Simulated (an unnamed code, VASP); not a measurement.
Two plane-wave programs on NaAg3

INCAR

```
SYSTEM = NaAg3
ALGO     = Normal         ! electronic algorithm
EDIFF    = 1E-6           ! SCF threshold, eV
ENCUT    = 520            ! plane-wave cutoff, eV
GGA      = PS             ! functional
ISIF     = 2              ! what is computed and relaxed
ISMEAR   = 0              ! smearing method
LASPH    = .TRUE.         ! aspherical terms in the spheres
LCHARG   = .FALSE.        ! write CHGCAR
LREAL    = .FALSE.        ! projectors in reciprocal space
LWAVE    = .FALSE.        ! write WAVECAR
NBANDS   = 28             ! bands
NELM     = 100            ! most SCF steps
PREC     = Accurate       ! precision mode
SIGMA    = 0.1            ! smearing width, eV
```

Contents of KPOINTS:

```
k-points
0
G
  14 14 14
  0 0 0
```

The input POSCAR:

```
NaAg3
1.0
   -2.1533217886      2.1533217886      3.9761947441
    2.1533217886     -2.1533217886      3.9761947441
    2.1533217886      2.1533217886     -3.9761947441
Na Ag
1 3
Direct
    0.0000000000      0.0000000000      0.0000000000
    0.7500000000      0.2500000000      0.5000000000
    0.2500000000      0.7500000000      0.5000000000
    0.5000000000      0.5000000000      0.0000000000
```

Input for the unnamed code:

```yaml
crystal:
  lattice:
    - [-2.1533217886, 2.1533217886, 3.9761947441]
    - [2.1533217886, -2.1533217886, 3.9761947441]
    - [2.1533217886, 2.1533217886, -3.9761947441]
  atoms:
    - { symbol: Na, position: [0.0, 0.0, 0.0] }
    - { symbol: Ag, position: [0.75, 0.25, 0.5] }
    - { symbol: Ag, position: [0.25, 0.75, 0.5] }
    - { symbol: Ag, position: [0.5, 0.5, 0.0] }
basis:
  ecutwfc: 420
kpoints:
  mp_grid: { grid: [14, 14, 14] }
hamiltonian:
  xc: pbesol
scf:
  occupations: { method: gaussian, width: 0.1 }
output:
  forces: true
  stress: true
  eigenvalues: true
  write_density: true
  write_potential: true
  elf: true
  volumetric_format: npy
```

Alike in both runs: task single point; functional PBEsol; k mesh 14 × 14 × 14; occupations gaussian, width 0.1 eV; no spin polarisation.

|  | VASP | unnamed code |
| --- | --- | --- |
| version | VASP 6.6.1 | unnamed code |
| potentials or method | VASP PAW PBE potentials, release 64 (Na_pv, Ag), cutoff 520 eV | scalar-relativistic, plane waves, PAW |
| valence electrons in the cell | 40 | 66 |

VASP gave:

```
gap on the k mesh at the Fermi level (eV)                     : none
pressure (GPa)                                                : -2.1
traceless stress, the component that is largest in VASP (GPa) : 0.78
```

Question: What did the unnamed code give for the same quantities?

Answer: gap on the k mesh at the Fermi level (eV): none; pressure (GPa): -2.0; traceless stress, the component that is largest in VASP (GPa): 0.79.

VASP's potentials were made for PBE, not for PBEsol. A gap of «none» marks a metal or a gap that the smearing closes. VASP's potentials hold 40 valence electrons a cell and the unnamed code's 66, so a difference there can come from the potentials and not from the codes.

How long it took:

|  | unnamed code | VASP |
| --- | --- | --- |
| wall time | 87 s | not given |
| run on | 1 thread | 1 core |
| processor | not recorded | Intel Xeon Platinum 8259CL (Skylake/Cascade Lake) |
| launch command | `dft run input.yaml --threads 1 --pin off --max-ram 1331MiB --backend cpu --events-out ev --progress --plain --runs-dir out` | `mpirun -np 1 vasp_std > vasp.out` |

Each run was timed once on a shared host, so it is rough. A time includes anything else that the run computed. The unnamed code was a development build.
